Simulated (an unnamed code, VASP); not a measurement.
# Cross-check of W2SeS2O between VASP and the unnamed code

One calculation is typed for both programs; each brings its own data sets and cutoff. How far apart do they land? The cell is invented: As first built, before any earlier steps moved the atoms (in the runner's words): it takes the WSeS structure with some of its atoms replaced by other elements, volume scaled by an estimate. It may not be a known or stable phase. The cell is taken from a series of VASP runs on this material, whose earlier steps may have relaxed, scaled or displaced it; both programs get it as it stands.

Main program and level: unnamed code; plane waves, with VASP 6.6.1 beside it; single point at PBE.

## 1. Starting point

Symmetry: P3m1, No. 156, trigonal system. Conventional cell: a = 3.121 Å, b = 3.121 Å, c = 21.402 Å, α = 90.00°, β = 90.00°, γ = 120.00°. W has 6 S at 2.40 Å nearest. Nearest to W lie 3 O at 2.12 Å and 3 Se at 2.52 Å. Se has 3 W at 2.52 Å nearest. S has 3 W at 2.40 Å nearest. Nearest to S lie 3 W at 2.40 Å. O has 3 W at 2.12 Å nearest. As first built, before any earlier steps moved the atoms (in the runner's words): sites of the WSeS structure (space group 156) filled with other elements, volume scaled by an estimate. Farther neighbours and most contacts between anions are not listed.

Structure file:

```cif
data_structure
_symmetry_space_group_name_H-M 'P 1'
_symmetry_Int_Tables_number 1
_cell_length_a 3.1212
_cell_length_b 3.1212
_cell_length_c 21.4021
_cell_angle_alpha 90.000
_cell_angle_beta 90.000
_cell_angle_gamma 120.000
_cell_volume 180.56
loop_
_atom_site_label
_atom_site_type_symbol
_atom_site_fract_x
_atom_site_fract_y
_atom_site_fract_z
_atom_site_occupancy
W1 W 0.00000 0.00000 0.15055 1
W2 W 0.33333 0.66667 0.44139 1
Se3 Se 0.00000 0.00000 0.52339 1
S4 S 0.33333 0.66667 0.07618 1
S5 S 0.33333 0.66667 0.22494 1
O6 O 0.00000 0.00000 0.38916 1
```

## 2. VASP: single point, PBE

A single point gives forces, pressure and levels at one fixed geometry, so differences don't come from the geometry; what else differs is listed under the comparison.

Lines of VASP's logs that name or quote its potential files are left out.

Contents of INCAR:

```
SYSTEM = W2SeS2O
PREC = Accurate
ENCUT = 520
EDIFF = 1E-06
NELM = 100
ISMEAR = -1
SIGMA = 0.05
LREAL = .FALSE.
ALGO = Normal
GGA = PE
NBANDS = 24
LORBIT = 11
LWAVE = .FALSE.
LCHARG = .TRUE.
ISIF = 2
LELF = .TRUE.
LVHAR = .TRUE.
```

Contents of POSCAR:

```
W2SeS2O
1.0
    3.1211548260      0.0000000000      0.0000000000
   -1.5605774130      2.7029994108      0.0000000000
    0.0000000000      0.0000000000     21.4021228641
W Se S O
2 1 2 1
Direct
    0.0000000000      0.0000000000      0.1505534187
    0.3333333300      0.6666666700      0.4413943736
    0.0000000000      0.0000000000      0.5233867682
    0.3333333300      0.6666666700      0.0761750492
    0.3333333300      0.6666666700      0.2249380997
    0.0000000000      0.0000000000      0.3891562805
```

Contents of KPOINTS:

```
Automatic mesh
0
Gamma
8 8 1
0 0 0
```

Potentials, in the order of the species: W, Se, S and O (PBE family, release 64).

Started as:

```
$ mpirun -np 2 vasp_std
```

Numbers of over 12 decimals in the logs are rounded to 6 here.

The log of the run:

```text
[banner, memory and clock lines left out]
running    2 mpi-ranks, on    1 nodes
 distrk:  each k-point on    2 cores,    1 groups
 distr:  one band on    1 cores,    2 groups

 POSCAR found type information on POSCAR W SeS O
 POSCAR found :  4 types and       6 ions
 LDA part: xc-table for (Slater+PW92), standard interpolation
 POSCAR, INCAR and KPOINTS ok, starting setup
 FFT: planning ... GRIDC
 FFT: planning ... GRID_SOFT
 FFT: planning ... GRID
 WAVECAR not read
 entering main loop
       N       E                     dE             d eps       ncg     rms          rms(c)
DAV:   1     0.250523508577E+03    0.25052E+03   -0.15190E+04   480   0.124E+03
DAV:   2    -0.260215337074E+02   -0.27655E+03   -0.26812E+03   672   0.281E+02
DAV:   3    -0.520924320143E+02   -0.26071E+02   -0.25852E+02   648   0.890E+01
DAV:   4    -0.527716669223E+02   -0.67923E+00   -0.67743E+00   696   0.154E+01
DAV:   5    -0.527882924769E+02   -0.16626E-01   -0.16619E-01   672   0.227E+00    0.392E+01
DAV:   6    -0.489060206734E+02    0.38823E+01   -0.23897E+01   704   0.274E+01    0.165E+01
DAV:   7    -0.485481516041E+02    0.35787E+00   -0.65087E+00   632   0.163E+01    0.102E+01
DAV:   8    -0.482825364460E+02    0.26562E+00   -0.10414E+00   736   0.663E+00    0.111E+00
DAV:   9    -0.482781904642E+02    0.43460E-02   -0.12260E-01   648   0.208E+00    0.645E-01
DAV:  10    -0.482754710122E+02    0.27195E-02   -0.11767E-02   624   0.766E-01    0.287E-01
DAV:  11    -0.482745725512E+02    0.89846E-03   -0.30128E-03   648   0.302E-01    0.214E-01
DAV:  12    -0.482739327933E+02    0.63976E-03   -0.73351E-04   640   0.185E-01    0.105E-01
DAV:  13    -0.482735547218E+02    0.37807E-03   -0.31613E-04   656   0.123E-01    0.606E-02
DAV:  14    -0.482734222092E+02    0.13251E-03   -0.14128E-04   664   0.767E-02    0.401E-02
DAV:  15    -0.482734227818E+02   -0.57259E-06   -0.49446E-05   664   0.524E-02    0.211E-02
DAV:  16    -0.482734779562E+02   -0.55174E-04   -0.86851E-05   656   0.706E-02    0.229E-02
DAV:  17    -0.482735313992E+02   -0.53443E-04   -0.23478E-05   624   0.241E-02    0.172E-02
DAV:  18    -0.482736162947E+02   -0.84895E-04   -0.66915E-06   608   0.154E-02    0.946E-03
DAV:  19    -0.482736521972E+02   -0.35903E-04   -0.20226E-06   528   0.860E-03    0.494E-03
DAV:  20    -0.482736790690E+02   -0.26872E-04   -0.89838E-07   464   0.620E-03    0.435E-03
DAV:  21    -0.482736895147E+02   -0.10446E-04   -0.53087E-07   472   0.483E-03    0.269E-03
DAV:  22    -0.482736956016E+02   -0.60869E-05   -0.54691E-07   464   0.373E-03    0.265E-03
DAV:  23    -0.482736957941E+02   -0.19245E-06   -0.17496E-07   472   0.201E-03
   1 F= -.48273696E+02 E0= -.48273694E+02  d E =-.427738E-05
```

Hardware: 2 MPI ranks of AMD EPYC 7R43 (Zen 3), shared host.

From OUTCAR (step 2):

```text
ion  position               nearest neighbor table
   1  0.000  0.000  0.151-   4 2.40   4 2.40   4 2.40   5 2.40   5 2.40   5 2.40
   2  0.333  0.667  0.441-   6 2.12   6 2.12   6 2.12   3 2.52   3 2.52   3 2.52
   3  0.000  0.000  0.523-   2 2.52   2 2.52   2 2.52
   4  0.333  0.667  0.076-   1 2.40   1 2.40   1 2.40
   5  0.333  0.667  0.225-   1 2.40   1 2.40   1 2.40
   6  0.000  0.000  0.389-   2 2.12   2 2.12   2 2.12

  LATTYP: Found a hexagonal cell.
 ALAT       =     3.1211548260
 C/A-ratio  =     6.8571166947

 Subroutine GETGRP returns: Found  6 space group operations
 (whereof  6 operations were pure point group operations)

The static configuration has the point symmetry C_3v.

 Found     10 irreducible k-points:

   k-points           NKPTS =     10   k-points in BZ     NKDIM =     10   number of bands    NBANDS=     24

   dimension x,y,z NGX =    24 NGY =   24 NGZ =  160
   dimension x,y,z NGXF=    48 NGYF=   48 NGZF=  320

   ENCUT  =  520.0 eV  38.22 Ry    6.18 a.u.   5.80  5.80 39.79*2*pi/ulx,y,z

   NELECT =      36.0000    total number of electrons

 k-points in reciprocal lattice and weights: Automatic mesh
   0.00000000  0.00000000  0.00000000       0.016
   0.12500000  0.00000000  0.00000000       0.094
   0.25000000  0.00000000  0.00000000       0.094
   0.37500000  0.00000000  0.00000000       0.094
   0.50000000  0.00000000  0.00000000       0.047
   0.12500000  0.12500000  0.00000000       0.094
   0.25000000  0.12500000  0.00000000       0.188
   0.37500000  0.12500000  0.00000000       0.188
   0.25000000  0.25000000  0.00000000       0.094
   0.37500000  0.25000000  0.00000000       0.094

 average (electrostatic) potential at core
       1 -44.5995       2 -46.0198       3 -58.2661       4 -90.4396       5 -90.4152
       6 -75.3881

 E-fermi :   1.4993

 k-point     1 :       0.0000    0.0000    0.0000
  band No.  band energies     occupation
    ...
     14      -0.9839      2.00000
     15      -0.3855      2.00000
     16      -0.3855      2.00000
     17       0.6692      2.00000
     18       1.0338      1.99982
     19       3.0354      0.00000
     20       3.0354      0.00000
     21       3.7370      0.00000
     22       3.7375      0.00000
     23       4.0370      0.00000
    ...

 k-point     2 :       0.1250    0.0000    0.0000
  band No.  band energies     occupation
    ...
     14      -1.1867      2.00000
     15      -0.7875      2.00000
     16      -0.3102      2.00000
     17       0.5597      2.00000
     18       0.7110      2.00000
     19       2.8025      0.00000
     20       3.0848      0.00000
     21       3.1618      0.00000
     22       3.5914      0.00000
     23       3.9186      0.00000
    ...

 k-point     3 :       0.2500    0.0000    0.0000
  band No.  band energies     occupation
    ...
     14      -1.4041      2.00000
     15      -0.7606      2.00000
     16      -0.7209      2.00000
     17      -0.2107      2.00000
     18       0.0583      2.00000
     19       2.3449      0.00000
     20       2.9444      0.00000
     21       3.2081      0.00000
     22       3.5391      0.00000
     23       3.6775      0.00000
    ...

  Total        0.0077983      0.0077983      0.0029851     -0.0000000      0.0000000      0.0000000
  in kB        0.0691975      0.0691975      0.0264877     -0.0000000      0.0000000      0.0000000
  external PRESSURE =       0.0549609 kB  Pullay stress =       0.0000000 kB

  energy-cutoff  :      520.00
  volume of cell :      180.56
      direct lattice vectors                 reciprocal lattice vectors
     3.121154826  0.000000000  0.000000000     0.320394231  0.184979693  0.000000000
    -1.560577413  2.702999411  0.000000000     0.000000000  0.369959385  0.000000000
     0.000000000  0.000000000 21.402122864     0.000000000  0.000000000  0.046724337

 POSITION                                       TOTAL-FORCE (eV/Angst)
 -----------------------------------------------------------------------------------
      0.00000      0.00000      3.22216         0.000000      0.000000     -0.003446
     -0.00000      1.80200      9.44678        -0.000000      0.000000      0.002878
      0.00000      0.00000     11.20159        -0.000000      0.000000      0.001622
     -0.00000      1.80200      1.63031        -0.000000     -0.000000     -0.007151
     -0.00000      1.80200      4.81415         0.000000      0.000000     -0.000704
      0.00000      0.00000      8.32877        -0.000000     -0.000000      0.006799
 -----------------------------------------------------------------------------------
    total drift:                                0.000016     -0.000008      0.000232

  FREE ENERGIE OF THE ION-ELECTRON SYSTEM (eV)
  ---------------------------------------------------
  free  energy   TOTEN  =       -48.2736957941 eV

  energy  without entropy=      -48.2736915167  energy(sigma->0) =      -48.27369366

 total charge
# of ion       s       p       d       tot
------------------------------------------
    1        0.572   0.732   4.281   5.585
    2        0.525   0.664   4.093   5.282
    3        1.482   2.362   0.078   3.922
    4        1.359   2.368   0.000   3.727
    5        1.361   2.363   0.000   3.724
    6        1.572   3.382   0.000   4.954
--------------------------------------------------
tot          6.872  11.871   8.451  27.194

[... 3 further parts left out ...]
```

The run ends at a pressure of 0.01 GPa, with forces up to 0.0072 eV/Å.

## 3. The unnamed code: single point, PBE

The unnamed code runs on its default PAW (the set named soft_2) files.

The same cell, functional, mesh and smearing now go to the unnamed code, which takes its cutoff from its data sets.

Contents of input.yaml:

```yaml
crystal:
  lattice:
    - [3.121154826, 0.0, 0.0]
    - [-1.560577413, 2.7029994108, 0.0]
    - [0.0, 0.0, 21.4021228641]
  atoms:
    - { symbol: W, position: [0.0, 0.0, 0.1505534187] }
    - { symbol: W, position: [0.33333333, 0.66666667, 0.4413943736] }
    - { symbol: Se, position: [0.0, 0.0, 0.5233867682] }
    - { symbol: S, position: [0.33333333, 0.66666667, 0.0761750492] }
    - { symbol: S, position: [0.33333333, 0.66666667, 0.2249380997] }
    - { symbol: O, position: [0.0, 0.0, 0.3891562805] }
hamiltonian:
  xc: pbe
  pseudopotentials: { kind: paw }
kpoints:
  mp_grid: { grid: [8, 8, 1] }
scf:
  occupations: { method: fermi_dirac, width: 0.05 }
  n_extra_bands: 5
output:
  forces: true
  stress: true
  eigenvalues: true
```

Started as:

```
$ dft run input.yaml --threads 4 --pin off --max-ram 9216MiB --backend cpu --events-out ev --progress --plain --runs-dir out
```

The log of the run:

```text
scf.n_extra_bands = 5 over 31 filled bands (N_el = 62.0): the run solves 36 bands
Engine: dft, aarch64-unknown-linux-gnu
Pseudopotentials: kind: paw
Pseudopotential: W, paw, valence charge 14, recommended cutoff 420 eV (normal), W.paw
Pseudopotential: Se, paw, valence charge 16, recommended cutoff 420 eV (normal), Se.paw
Pseudopotential: S, paw, valence charge 6, recommended cutoff 420 eV (normal), S.paw
Pseudopotential: O, paw, valence charge 6, recommended cutoff 420 eV (normal), O.paw
Functional definition: PBE
  parameter kappa = 0.804
  parameter beta = 0.066725
  exchange = pbe_x(kappa = kappa, mu = beta*pi^2/3)
  correlation = pbe_c(beta = beta)
Crystal: 6 atoms, lattice volume = 180.559 Å³
Basis set: ecut = 420 eV, 3491 PW (Γ), exchange–correlation on 48×48×288 points (8 copies of the dense FFT grid, shifted against one another)
Bands: 36, of which v1, the nominal top of the filled ones, is band 31 counted from 1 (30 counted from 0)
Symmetry: 6 space group operations
Space group: P3m1 (ITA 156), of the structure as read, at distance tolerance 5.7e-5 Å
k-points: 10 of 64 (time reversal used)
Non-local potential: W, projectors of the file, l = 0: 3, l = 1: 2, l = 2: 2, l = 3: 1
Non-local potential: Se, projectors of the file, l = 0: 2, l = 1: 2, l = 2: 3, l = 3: 1
Non-local potential: S, projectors of the file, l = 0: 2, l = 1: 2, l = 2: 2
Non-local potential: O, projectors of the file, l = 0: 2, l = 1: 2, l = 2: 1
PAW form: soft (Blöchl's): semilocal exchange-correlation on the pseudo side does not see the compensation charge
PAW one-centre angular grid: W, 590 points (default); XC on 64 Gauss nodes
PAW one-centre angular grid: Se, 590 points (default); XC on 64 Gauss nodes
PAW one-centre angular grid: S, 110 points (default); XC on 64 Gauss nodes
PAW one-centre angular grid: O, 110 points (default); XC on 64 Gauss nodes
Initial density: superposition of atomic densities (neutral atoms: chi_scale 0, normalization atom), corrected by the library's trained network
Initial wavefunctions: pseudopotential atomic-orbital guess
Functional: x = pbe(κ = 0.804, μ = 0.219515), c = pbe(β = 0.066725)
SCF iter   1: F=—  HF=-28613.412824 eV  |F-HF|=—  |Δ(HF+E_count)|=         —  Δρ=5.57e-3  dr2=1.97e-1  ethr=1.77e-3  ⟨swp⟩=7.8  Hψ=1598  notcnv=0
preconditioner: auto → none  [insulator: Δε(μ)=1.143 eV  Ē_g=8.665 eV  σ=0.050 eV  W_gap=1.00  n_scr=14 (ndim 8)  ℏωp=16.6 eV  f_vac=0.441  D(μ)=0.00/eV (n_scr^D=0)  ε∞_Penn≈4.7]
SCF iter   2: F=—  HF=-28613.589642 eV  |F-HF|=—  |Δ(HF+E_count)|=   1.77e-1  Δρ=1.04e-2  dr2=1.91e0  ethr=3.17e-4  ⟨swp⟩=4.3  Hψ=773  notcnv=0  defer=1  recentre
SCF iter   3: F=—  HF=-28613.396282 eV  |F-HF|=—  |Δ(HF+E_count)|=   1.93e-1  Δρ=3.76e-3  dr2=7.70e-2  ethr=3.17e-4  ⟨swp⟩=3.9  Hψ=710  notcnv=0
SCF iter   4: F=—  HF=-28613.391969 eV  |F-HF|=—  |Δ(HF+E_count)|=   4.31e-3  Δρ=2.27e-3  dr2=1.25e-2  ethr=1.24e-4  ⟨swp⟩=2.1  Hψ=518  notcnv=0  defer=1
SCF iter   5: F=—  HF=-28613.393541 eV  |F-HF|=—  |Δ(HF+E_count)|=   1.57e-3  Δρ=8.92e-4  dr2=1.40e-3  ethr=2.02e-5  ⟨swp⟩=2.2  Hψ=558  notcnv=0  defer=1
SCF iter   6: F=—  HF=-28613.393723 eV  |F-HF|=—  |Δ(HF+E_count)|=   1.82e-4  Δρ=5.86e-4  dr2=3.43e-4  ethr=2.26e-6  ⟨swp⟩=2.1  Hψ=587  notcnv=0  defer=1
SCF iter   7: F=—  HF=-28613.393930 eV  |F-HF|=—  |Δ(HF+E_count)|=   2.07e-4  Δρ=2.03e-4  dr2=4.16e-5  ethr=5.53e-7  ⟨swp⟩=2.0  Hψ=588  notcnv=0  defer=1
SCF iter   8: F=—  HF=-28613.393976 eV  |F-HF|=—  |Δ(HF+E_count)|=   4.65e-5  Δρ=7.60e-5  dr2=4.43e-6  ethr=6.71e-8  ⟨swp⟩=2.0  Hψ=508  notcnv=0  defer=1
SCF iter   9: F=—  HF=-28613.393983 eV  |F-HF|=—  |Δ(HF+E_count)|=   6.23e-6  Δρ=2.21e-5  dr2=6.77e-7  ethr=7.15e-9  ⟨swp⟩=2.3  Hψ=615  notcnv=0  defer=1
SCF iter  10: F=—  HF=-28613.393983 eV  |F-HF|=—  |Δ(HF+E_count)|=   2.05e-7  Δρ=1.25e-5  dr2=3.77e-7  ethr=1.09e-9  ⟨swp⟩=2.3  Hψ=541  notcnv=0  defer=1
SCF iter  11: F=-28613.393983 eV  HF=-28613.393983 eV  |F-HF|=5.31e-8  |Δ(HF+E_count)|=   1.55e-8  Δρ=5.36e-6  dr2=8.18e-8  ethr=1.61e-10  ⟨swp⟩=6.8  Hψ=1685  notcnv=0
SCF 1 converged in 11 iterations: F = -28613.393983 eV  dr2 = 8.18e-8
  greatest PAW one-centre occupation: 1.000 electrons in one spin orbital (limit 2), on the Se atom at site 2 (counted from 0), in its partial waves of l = 2
SCF converged after 11 iterations
Free energy (F): -28613.393983 eV
Harris-Foulkes:  -28613.393983 eV  (|F-HF|=5.31e-8)
Internal energy: -28613.393981 eV  (E = F + TS)
E sigma→0 (E₀):  -28613.393982 eV
Entropy (-TS):   -0.000002 eV (-0.000 meV/atom)
Fermi energy:    5.182433 eV
--- Per-component energies (eV) ---
  E_band       = -1184.204606
  E_kinetic    = 1409.319438
  E_local      = -34082.202103  (includes V_loc(G=0)·N_el)
  E_nonlocal   = -490.298513
  E_hartree    = 16450.551279
  E_xc         = -907.011826
  E_vxc        = -846.017145  (∫ρ·V_xc dr)
  E_paw        = -20394.274637  (= ΣΔE_a)
  E_vpaw       = -76.117384  (= ΣTr[D̂ρ^β])
  E_aug_tail   = 0.001683  (compensation charges beyond the density's cutoff)
  E_ewald      = 9400.520698
  E_smearing   = -0.000002  (= −TS)
  E_closure    = 0.000000  (closes the sum)
  Σ components = -28613.393983   (vs F -28613.393983, Δ=0.00e0)
--- Forces (eV/Å), atoms counted from 1 ---
  atom   1  W      0.00000000     0.00000000    -0.00405681
  atom   2  W      0.00000000    -0.00000000    -0.05454107
  atom   3  Se     0.00000000     0.00000000     0.04741387
  atom   4  S      0.00000000    -0.00000000    -0.06270355
  atom   5  S      0.00000000    -0.00000000     0.05481766
  atom   6  O      0.00000000     0.00000000     0.01907669
  max |Σ_I F_I| component: 6.80e-6 eV/Å
--- Stress (GPa, compression-positive) ---
        0.323304       0.000000      -0.000000
        0.000000       0.323304       0.000000
        0.000000       0.000000       0.273846
  P = ⅓ Tr σ = 0.3068 GPa (3.068 kbar)
--- Band table (eV; the first three rows and the last of 10) ---
  k-point 0: bands = [... 27 lower, 3.2089, 3.2089, 4.2965, 4.6923, 6.7383, 6.7383, 7.4329, 7.4329, ... 1 higher]
  k-point 1: bands = [... 27 lower, 2.8067, 3.2901, 4.2021, 4.3575, 6.5031, 6.7847, 6.8558, 7.1999, ... 1 higher]
  k-point 2: bands = [... 27 lower, 2.8346, 2.8858, 3.4625, 3.6687, 6.0534, 6.6525, 6.8282, 7.2326, ... 1 higher]
  k-point 9: bands = [... 27 lower, 1.5211, 2.2252, 3.4850, 4.4836, 5.7585, 7.0213, 7.0844, 7.9419, ... 1 higher]
```

The job ended after 1.9 s (4 threads of Arm Neoverse V2, shared host; peak memory 0.48 GiB; 6.9 s of CPU time).

## 4. Comparison

Known differences besides the potentials themselves: the data sets hold 62 valence electrons in the unnamed code (default PAW (the set named soft_2) files) and 36 in VASP; the cutoff is 420 eV in the unnamed code and 520 eV in VASP; VASP leaves aspherical gradient terms in its spheres out (LASPH is not set), the unnamed code keeps them. Total energies have different zeros and are not compared.

The two programs side by side:

```csv
quantity,unnamed code,VASP,difference
pressure (GPa),0.31,0.01,+0.30
pressure without the unnamed code's Pulay correction (GPa),0.22,0.01,+0.21
gap on the k mesh (eV),1.066,1.008,+0.058
```

At this near-relaxed geometry the largest component of a force difference is 57 meV/Å. A gap on the mesh is an upper bound, since the band edges may lie between its points; neither run holds spin-orbit coupling, which can move the band edges of a compound of W. The unnamed code's pressure holds a Pulay correction of 0.09 GPa; VASP's holds none.

## 5. Further runs

Further runs change the set-up of one program: the unnamed code's method, potentials or start, or VASP's data sets, cutoff or form of LDA. The table gives the unnamed code less VASP for each quantity, since a change that brings one quantity closer may part another.

```csv
run,r.m.s. force difference (meV/Å),pressure (GPa),gap on the k mesh (eV)
as above,26,0.30,0.058
The unnamed code's larger PAW set (cutoff 900 eV),29,0.37,0.063
norm-conserving potentials (cutoff 1240 eV),32,0.34,0.055
```

Wall times of the further runs, in the table's order: the unnamed code 9.2 s and the unnamed code 10 s, on 4 threads of Arm Neoverse V2, shared host.

## 6. Outcome

| Property | Result |
| --- | --- |
| r.m.s. force difference (single point, PBE) | 26 meV/Å |
| difference in gap on the k mesh (single point, PBE) | 0.058 eV |

In words: The r.m.s. force difference is 26 meV/Å (single point, PBE), beyond the 12 meV/Å picked in this series as the mark of a large difference. For single point, PBE, no further run moves any of the tabulated differences by more than a quarter of its size. How closely two codes agree says nothing of how well the functional describes the real material.

[Lines on the potential files, build, host, timing and source positions are cut from VASP's logs without a mark.]

[Logs are printed without paths, hosts, clocks, repeated set-up lines and the standing remarks that a program may print on its own settings, such as how far it seeks lower states.]

[Hosts, paths, dates, database ids (printed as entryN), source tags and the programs' standing remarks are cut or masked in the printed files.]
